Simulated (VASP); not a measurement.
# Mg8HF16 (a cell with a defect) in VASP: single point with PBE

Aim: the single point of Mg8HF16 (a cell with a defect) with PBE.

Program: VASP 6.6.1. These are calculated values, not measurements. Logs are shortened: lines on timing, memory, paths and dates and some standing lists are left out, and cuts for length are marked.

## (1) The cell of the first run

The cell holds a defect, 25 atoms: a = 6.104 Å, b = 7.218 Å, c = 7.218 Å, α = 100.30°, β = 64.99°, γ = 115.01°.

## (2) Single point, PBE

Contents of INCAR:

```
PREC     = Accurate       # precision mode
ENCUT    = 520            # plane-wave cutoff, eV
EDIFF    = 1E-6           # SCF threshold, eV
ISMEAR   = -1             # smearing method
SIGMA    = 0.02           # smearing width, eV
LREAL    = Auto         
LASPH    = True           # aspherical terms in the spheres
NELM     = 60             # most SCF steps
ALGO     = Normal         # electronic algorithm
ISIF     = 2              # what is computed and relaxed
LWAVE    = False          # write WAVECAR
LCHARG   = False          # write CHGCAR
GGA      = PE             # functional
NBANDS   = 82             # bands
NELECT   = 128.0
```

Contents of KPOINTS:

```
regular mesh
0
Gamma
  2 2 2
```

Contents of POSCAR:

```
Mg8HF16
1.0
    0.0000000000      0.0000000000      6.1040000000
   -4.6250000000     -4.6250000000     -3.0520000000
    4.6250000000     -4.6250000000      3.0520000000
Mg F H
8 16 1
Direct
   -0.0055253914      0.0086853653      0.5093504867
    0.5052268142      0.0086776070      0.5093382860
    0.0092754182      0.4991751857     -0.0082488900
    0.4985404786      0.4992093173     -0.0082572143
    0.0039803259      0.4876553263      0.4800609188
    0.5039271296      0.5030561649      0.4955618228
   -0.0003077748      0.0201926356      0.0211755562
    0.4998205498      0.0047725818      0.0054817470
    0.8611347656      0.0274881253      0.8124968092
    0.3541866223      0.0274451435      0.8124904177
    0.8664932835      0.5324342981      0.2946046031
    0.3717231330      0.5324796794      0.2946018972
    0.6406656844      0.8073238431      0.5263907893
    0.1085160276      0.7927026755      0.5760840048
    0.6487470077      0.3150092803      0.0178566078
    0.1420602386      0.3112358257      0.0275240573
    0.1373140452     -0.0245604230      0.2065336083
    0.6319562249     -0.0245685080      0.2065183136
    0.1426272226      0.4803030024      0.6886201885
    0.6494286742      0.4803138207      0.6886170651
    0.8616655564      0.1966254709      0.4736640546
    0.3550262266      0.1928567996      0.4831758417
    0.8952457942      0.7152809456     -0.0748165969
    0.3631338965      0.7005444805     -0.0253694770
    0.0020180467      0.7541513565      0.7506051027
```

Potentials or basis: VASP PAW PBE potentials, release 64 (Mg, F, H).

Run with:

```bash
$ cat potpaw_PBE.64/Mg/POTCAR potpaw_PBE.64/F/POTCAR potpaw_PBE.64/H/POTCAR > POTCAR
$ mpirun -np 1 vasp_std > vasp.out
```

OUTCAR:

```text
PREC = Accurate
   ENCUT = 520
   EDIFF = 1E-6
   ISMEAR = -1
   LREAL = Auto
   LASPH = True
   NELM = 60
   ISIF = 2
   GGA = PE
   NELECT = 128.0

 ion  position               nearest neighbor table
   1  0.994  0.009  0.509-  21 1.95  22 1.98   9 1.99  17 1.99  13 1.99  14 2.15   2 2.99   2 3.12
                             5 3.48   7 3.53   8 3.57   6 3.59   6 3.63   8 3.65
   2  0.505  0.009  0.509-  21 1.95  22 1.98  10 1.99  18 1.99  13 1.99  14 2.15   1 2.99   1 3.12
                             5 3.48   7 3.53   8 3.57   6 3.59   6 3.63   8 3.65
   3  0.009  0.499  0.992-  16 1.95  15 1.98  19 1.99  11 1.99  24 1.99  23 2.15   4 2.99   4 3.12
                             7 3.48   5 3.53   6 3.57   8 3.59   8 3.63   6 3.65
   4  0.499  0.499  0.992-  16 1.95  15 1.98  20 1.99  12 1.99  24 1.99  23 2.15   3 2.99   3 3.12
                             7 3.48   5 3.53   6 3.57   8 3.59   8 3.63   6 3.65
   5  0.004  0.488  0.480-  21 1.90  11 1.98  12 1.98  20 2.03  19 2.03  14 2.09   6 3.06   6 3.06
                             1 3.48   2 3.48   3 3.53   4 3.53
   6  0.504  0.503  0.496-  13 2.00  19 2.00  20 2.00  11 2.01  12 2.01  22 2.03   5 3.06   5 3.06
                             4 3.57   3 3.57   1 3.59   2 3.59   2 3.63   1 3.63   3 3.65   4 3.65
   7  1.000  0.020  0.021-  16 1.90  18 1.98  17 1.98  10 2.03   9 2.03  23 2.09   8 3.06   8 3.06
                             3 3.48   4 3.48   2 3.53   1 3.53
   8  0.500  0.005  0.005-  24 2.00   9 2.00  10 2.00  18 2.01  17 2.01  15 2.03   7 3.06   7 3.06
                             1 3.57   2 3.57   3 3.59   4 3.59   4 3.63   3 3.63   2 3.65   1 3.65
   9  0.861  0.027  0.812-   1 1.99   8 2.00   7 2.03
  10  0.354  0.027  0.812-   2 1.99   8 2.00   7 2.03
  11  0.866  0.532  0.295-   5 1.98   3 1.99   6 2.01
  12  0.372  0.532  0.295-   5 1.98   4 1.99   6 2.01
  13  0.641  0.807  0.526-   1 1.99   2 1.99   6 2.00
  14  0.109  0.793  0.576-  25 1.17   5 2.09   2 2.15   1 2.15
  15  0.649  0.315  0.018-   4 1.98   3 1.98   8 2.03
  16  0.142  0.311  0.028-   7 1.90   4 1.95   3 1.95
  17  0.137  0.975  0.207-   7 1.98   1 1.99   8 2.01
  18  0.632  0.975  0.207-   7 1.98   2 1.99   8 2.01
  19  0.143  0.480  0.689-   3 1.99   6 2.00   5 2.03
  20  0.649  0.480  0.689-   4 1.99   6 2.00   5 2.03
  21  0.862  0.197  0.474-   5 1.90   1 1.95   2 1.95
  22  0.355  0.193  0.483-   2 1.98   1 1.98   6 2.03
  23  0.895  0.715  0.925-  25 1.17   7 2.09   4 2.15   3 2.15
  24  0.363  0.701  0.975-   4 1.99   3 1.99   8 2.00
  25  0.002  0.754  0.751-  14 1.17  23 1.17

  LATTYP: Found a body centered tetragonal cell.
 ALAT       =     9.2500000000
 C/A-ratio  =     0.6598918919

  Lattice vectors:

 A1 = (  -4.6250000000,  -4.6250000000,  -3.0520000000)
 A2 = (   4.6250000000,   4.6250000000,  -3.0520000000)
 A3 = (   4.6250000000,  -4.6250000000,   3.0520000000)

Analysis of symmetry for initial positions (statically):
=====================================================================
 Subroutine PRICEL returns:
 Original cell was already a primitive cell.

 Routine SETGRP: Setting up the symmetry group for a
 body centered tetragonal supercell.

 Subroutine GETGRP returns: Found  1 space group operations
 (whereof  1 operations were pure point group operations)
 out of a pool of 16 trial point group operations.

The static configuration has the point symmetry C_1 .

Analysis of symmetry for dynamics (positions and initial velocities):
=====================================================================
 Subroutine PRICEL returns:
 Original cell was already a primitive cell.

 Routine SETGRP: Setting up the symmetry group for a
 body centered tetragonal supercell.

 Subroutine GETGRP returns: Found  1 space group operations
 (whereof  1 operations were pure point group operations)
 out of a pool of 16 trial point group operations.

The dynamic configuration has the point symmetry C_1 .

 Subroutine INISYM returns: Found  1 space group operations
 (whereof  1 operations are pure point group operations),
 and found     1 'primitive' translations

----------------------------------------------------------------------------------------

                                     Primitive cell

  volume of cell :     261.1368

  direct lattice vectors                    reciprocal lattice vectors
     0.000000000  0.000000000  6.104000000    -0.108108108  0.000000000  0.163826999
    -4.625000000 -4.625000000 -3.052000000    -0.108108108 -0.108108108  0.000000000
     4.625000000 -4.625000000  3.052000000     0.108108108 -0.108108108  0.000000000

  length of vectors
     6.104000000  7.217752697  7.217752697     0.196282064  0.152887953  0.152887953

  position of ions in fractional coordinates (direct lattice)
     0.994474609  0.008685365  0.509350487
     0.505226814  0.008677607  0.509338286
     0.009275418  0.499175186  0.991751110
     0.498540479  0.499209317  0.991742786
     0.003980326  0.487655326  0.480060919
     0.503927130  0.503056165  0.495561823
[... 17 lines left out ...]
     0.363133897  0.700544480  0.974630523
     0.002018047  0.754151357  0.750605103

  ion indices of the primitive-cell ions
   primitive index   ion index
                 1           1
                 2           2
                 3           3
                 4           4
                 5           5
                 6           6
[... 17 lines left out ...]
                24          24
                25          25

----------------------------------------------------------------------------------------

 KPOINTS: regular mesh

Automatic generation of k-mesh.
 Grid dimensions read from file:
 generate k-points for:    2    2    2

 Generating k-lattice:

  Cartesian coordinates                     Fractional coordinates (reciprocal lattice)
    -0.054054054  0.000000000  0.081913499     0.500000000  0.000000000 -0.000000000
    -0.054054054 -0.054054054  0.000000000     0.000000000  0.500000000  0.000000000
     0.054054054 -0.054054054  0.000000000     0.000000000  0.000000000  0.500000000

  Length of vectors
     0.098141032  0.076443976  0.076443976

  Shift w.r.t. Gamma in fractional coordinates (k-lattice)
     0.000000000  0.000000000  0.000000000

 Subroutine IBZKPT returns following result:
 ===========================================

 Found      8 irreducible k-points:

 Following reciprocal coordinates:
            Coordinates               Weight
  0.000000  0.000000  0.000000      1.000000
  0.500000  0.000000  0.000000      1.000000
  0.500000  0.000000  0.500000      1.000000
  0.500000  0.500000  0.500000      1.000000
  0.500000  0.500000  0.000000      1.000000
  0.000000  0.500000  0.000000      1.000000
  0.000000  0.000000  0.500000      1.000000
  0.000000  0.500000  0.500000      1.000000
   k-points           NKPTS =      8   k-points in BZ     NKDIM =      8   number of bands    NBANDS=     82
   number of dos      NEDOS =    301   number of ions     NIONS =     25
   total plane-waves  NPLWV = 139968
   dimension x,y,z NGX =    48 NGY =   54 NGZ =   54
   dimension x,y,z NGXF=    96 NGYF=  108 NGZF=  108
   ions per type =               8  16   1
   NGX,Y,Z   is equivalent  to a cutoff of  13.07, 12.44, 12.44 a.u.
   NGXF,Y,Z  is equivalent  to a cutoff of  26.15, 24.88, 24.88 a.u.
 SYSTEM =  unknown system
   PREC   = accura    normal or accurate (medium, high low for compatibility)
   ISTART =      0    job   : 0-new  1-cont  2-samecut
   ICHARG =      2    charge: 1-file 2-atom 10-const
   ISPIN  =      1    spin polarized calculation?
   LNONCOLLINEAR =      F non collinear calculations
   LSORBIT =      F    spin-orbit coupling
   LASPH  =      T    aspherical Exc in radial PAW
   ENCUT  =  520.0 eV  38.22 Ry    6.18 a.u.  11.35 13.42 13.42*2*pi/ulx,y,z
   NELM   =     60;   NELMIN=  2; NELMDL= -5     # of ELM steps
   EDIFF  = 0.1E-05   stopping-criterion for ELM
   LREAL  =      T    real-space projection
   EDIFFG = 0.1E-04   stopping-criterion for IOM
   NSW    =      0    number of steps for IOM
   IBRION =     -1    ionic relax: 0-MD 1-quasi-New 2-CG
   NFREE  =      0    steps in history (QN), initial steepest desc. (CG)
   ISIF   =      2    stress and relaxation
   ISYM   =      2    0-nonsym 1-usesym 2-fastsym
   POTIM  = 0.5000    time-step for ionic-motion
   TEBEG  =    0.0;   TEEND  =   0.0 temperature during run
   PSTRESS=    0.0 pullay stress
   NELECT =     128.0000    total number of electrons
   NUPDOWN=      -1.0000    fix difference up-down
   EMIN   =  10.00;   EMAX   =-10.00  energy-range for DOS
   EFERMI =   0.00;   METHOD = LEGACY
   ISMEAR =    -1;   SIGMA  =   0.02  broadening in eV -4-tet -1-fermi 0-gaus
   EFERMI_NEDOS =   21; number of points for ismear=-14 and -15
   IALGO  =     38    algorithm
   IMIX   =      4    mixing-type and parameters
     AMIX     =   0.40;   BMIX     =  1.00
     AMIX_MAG =   1.60;   BMIX_MAG =  1.00
  volume/ion in A,a.u.               =      10.45        70.49
  Fermi-wavevector in a.u.,A,eV,Ry     =   1.290790  2.439239 22.669184  1.666138
  Thomas-Fermi vector in A             =   2.422600
   LORBIT       =      0    0 simple, 1 ext, 2 COOP (PROOUT), +10 PAW based schemes
   GGA     = PE    functional components
   LHFCALC =     F    Hartree Fock is set to
   AEXX    =    0.0000 exact exchange contribution
   IVDW    =     0    specifies the selected vdW correction
   LEPSILON=     F    determine dielectric tensor
   LRPA    =     F    only Hartree local field effects (RPA)
 non-spin polarized calculation
  energy-cutoff  :      520.00
  volume of cell :      261.14
 maximum number of plane-waves:      7056
 NGX is ok and might be reduce to    48
   NGX = 23   NGY = 27   NGZ = 27

 number of electron     127.9999990 magnetization

 Free energy of the ion-electron system (eV)
  ---------------------------------------------------
  ext. energy  EPLUGINS =         0.00000000
  ---------------------------------------------------
  free energy    TOTEN  =      -130.87671422 eV

  energy without entropy =     -130.87671422  energy(sigma->0) =     -130.87671422

 E-fermi :  -0.6349     XC(G=0):  -9.7252

 val. band max:       -1.1451248609   @ k =   0.0000   0.0000   0.0000
 cond. band min:       5.7635742763   @ k =   0.0000   0.0000   0.0000
 fundamental gap:      6.9086991372
 Fermi energy:        -0.6348576446

 k-point     1 :       0.0000    0.0000    0.0000
  band No.  band energies     occupation
      1     -23.8836      2.00000
      2     -22.9098      2.00000
      3     -21.6690      2.00000
      4     -21.4199      2.00000
      5     -21.1837      2.00000
      6     -21.1776      2.00000
[... 68 lines left out ...]
     75      11.7081      0.00000
     76      11.9540      0.00000
[... 551 lines left out ...]
     75      12.1309      0.00000
     76      12.3043      0.00000
 [bands above 76 left out]

------------------------ aborting loop because EDIFF is reached ----------------------------------------

  FORCE on cell =-STRESS in cart. coord.  units (eV):
  Direction    XX          YY          ZZ          XY          YZ          ZX
  --------------------------------------------------------------------------------------
  -------------------------------------------------------------------------------------
  Total       -3.0919475      0.7640761      0.8307278      3.3504451     -0.0018967     -0.0013597
  in kB      -18.9703220      4.6879094      5.0968438     20.5563066     -0.0116368     -0.0083424
  external PRESSURE =      -3.0618563 kB  Pullay stress =       0.0000000 kB

 VOLUME and BASIS-vectors are now :
 -----------------------------------------------------------------------------
  energy-cutoff  :      520.00
  volume of cell :      261.14
      direct lattice vectors                 reciprocal lattice vectors
     0.000000000  0.000000000  6.104000000    -0.108108108  0.000000000  0.163826999
    -4.625000000 -4.625000000 -3.052000000    -0.108108108 -0.108108108  0.000000000
     4.625000000 -4.625000000  3.052000000     0.108108108 -0.108108108  0.000000000

 POSITION                                       TOTAL-FORCE (eV/Angst)
 -----------------------------------------------------------------------------------
      2.31558     -2.39592      7.59830        -0.005352      0.006517     -0.008782
      2.31556     -2.39582      4.61192        -0.006062      0.006240      0.010184
      2.27816     -6.89553      1.55996         0.005710     -0.008123      0.008310
      2.27797     -6.89565      4.54630         0.005612     -0.008454     -0.007135
     -0.03512     -4.47569      0.00112         0.002673     -0.020185      0.000263
     -0.03466     -4.61861      3.05310        -0.000809      0.001438      0.000521
[... 17 lines left out ...]
      1.26765     -7.74768      3.05308         0.003883     -0.003064      0.000115
     -0.01640     -6.95950      0.00149         0.003147      0.003499     -0.000670
 -----------------------------------------------------------------------------------
    total drift:                               -0.000374      0.003302     -0.006417

  FREE ENERGIE OF THE ION-ELECTRON SYSTEM (eV)
  ---------------------------------------------------
  free  energy   TOTEN  =      -130.8767142229 eV

  energy  without entropy=     -130.8767142229  energy(sigma->0) =     -130.87671422
```

It took 4 min on 1 thread of Intel Xeon Platinum 8259CL at 2.50GHz (Skylake/Cascade Lake), shared host; peak memory 0.4 GiB.

What came out:

- Free energy: -130.8767 eV
- Largest force: 0.053 eV/Å

Forces on the atoms (eV/Å):
```
Mg  -0.005  0.007 -0.009
Mg  -0.006  0.006  0.010
Mg   0.006 -0.008  0.008
Mg   0.006 -0.008 -0.007
Mg   0.003 -0.020  0.000
Mg  -0.001  0.001  0.001
Mg  -0.005  0.017  0.001
Mg   0.000 -0.003  0.001
F    0.006  0.001  0.002
F    0.008  0.001 -0.002
F    0.007  0.005  0.000
F    0.003  0.005 -0.001
F   -0.003  0.005 -0.006
F   -0.047  0.025  0.000
F    0.002  0.007  0.001
F   -0.008 -0.002 -0.002
F   -0.005 -0.005 -0.003
F   -0.007 -0.005  0.004
F   -0.008  0.001 -0.005
F   -0.008  0.000  0.005
F    0.010  0.001  0.004
F    0.000 -0.009  0.000
F    0.046 -0.022  0.000
F    0.004 -0.003  0.000
H    0.003  0.003 -0.001
```

Caveat: the k points lie up to 0.62 Å⁻¹ apart; the cell carries a net charge on a neutralising background, which shifts energy and pressure; the cell is charged against a uniform background, so pressure and absolute levels hang on convention.
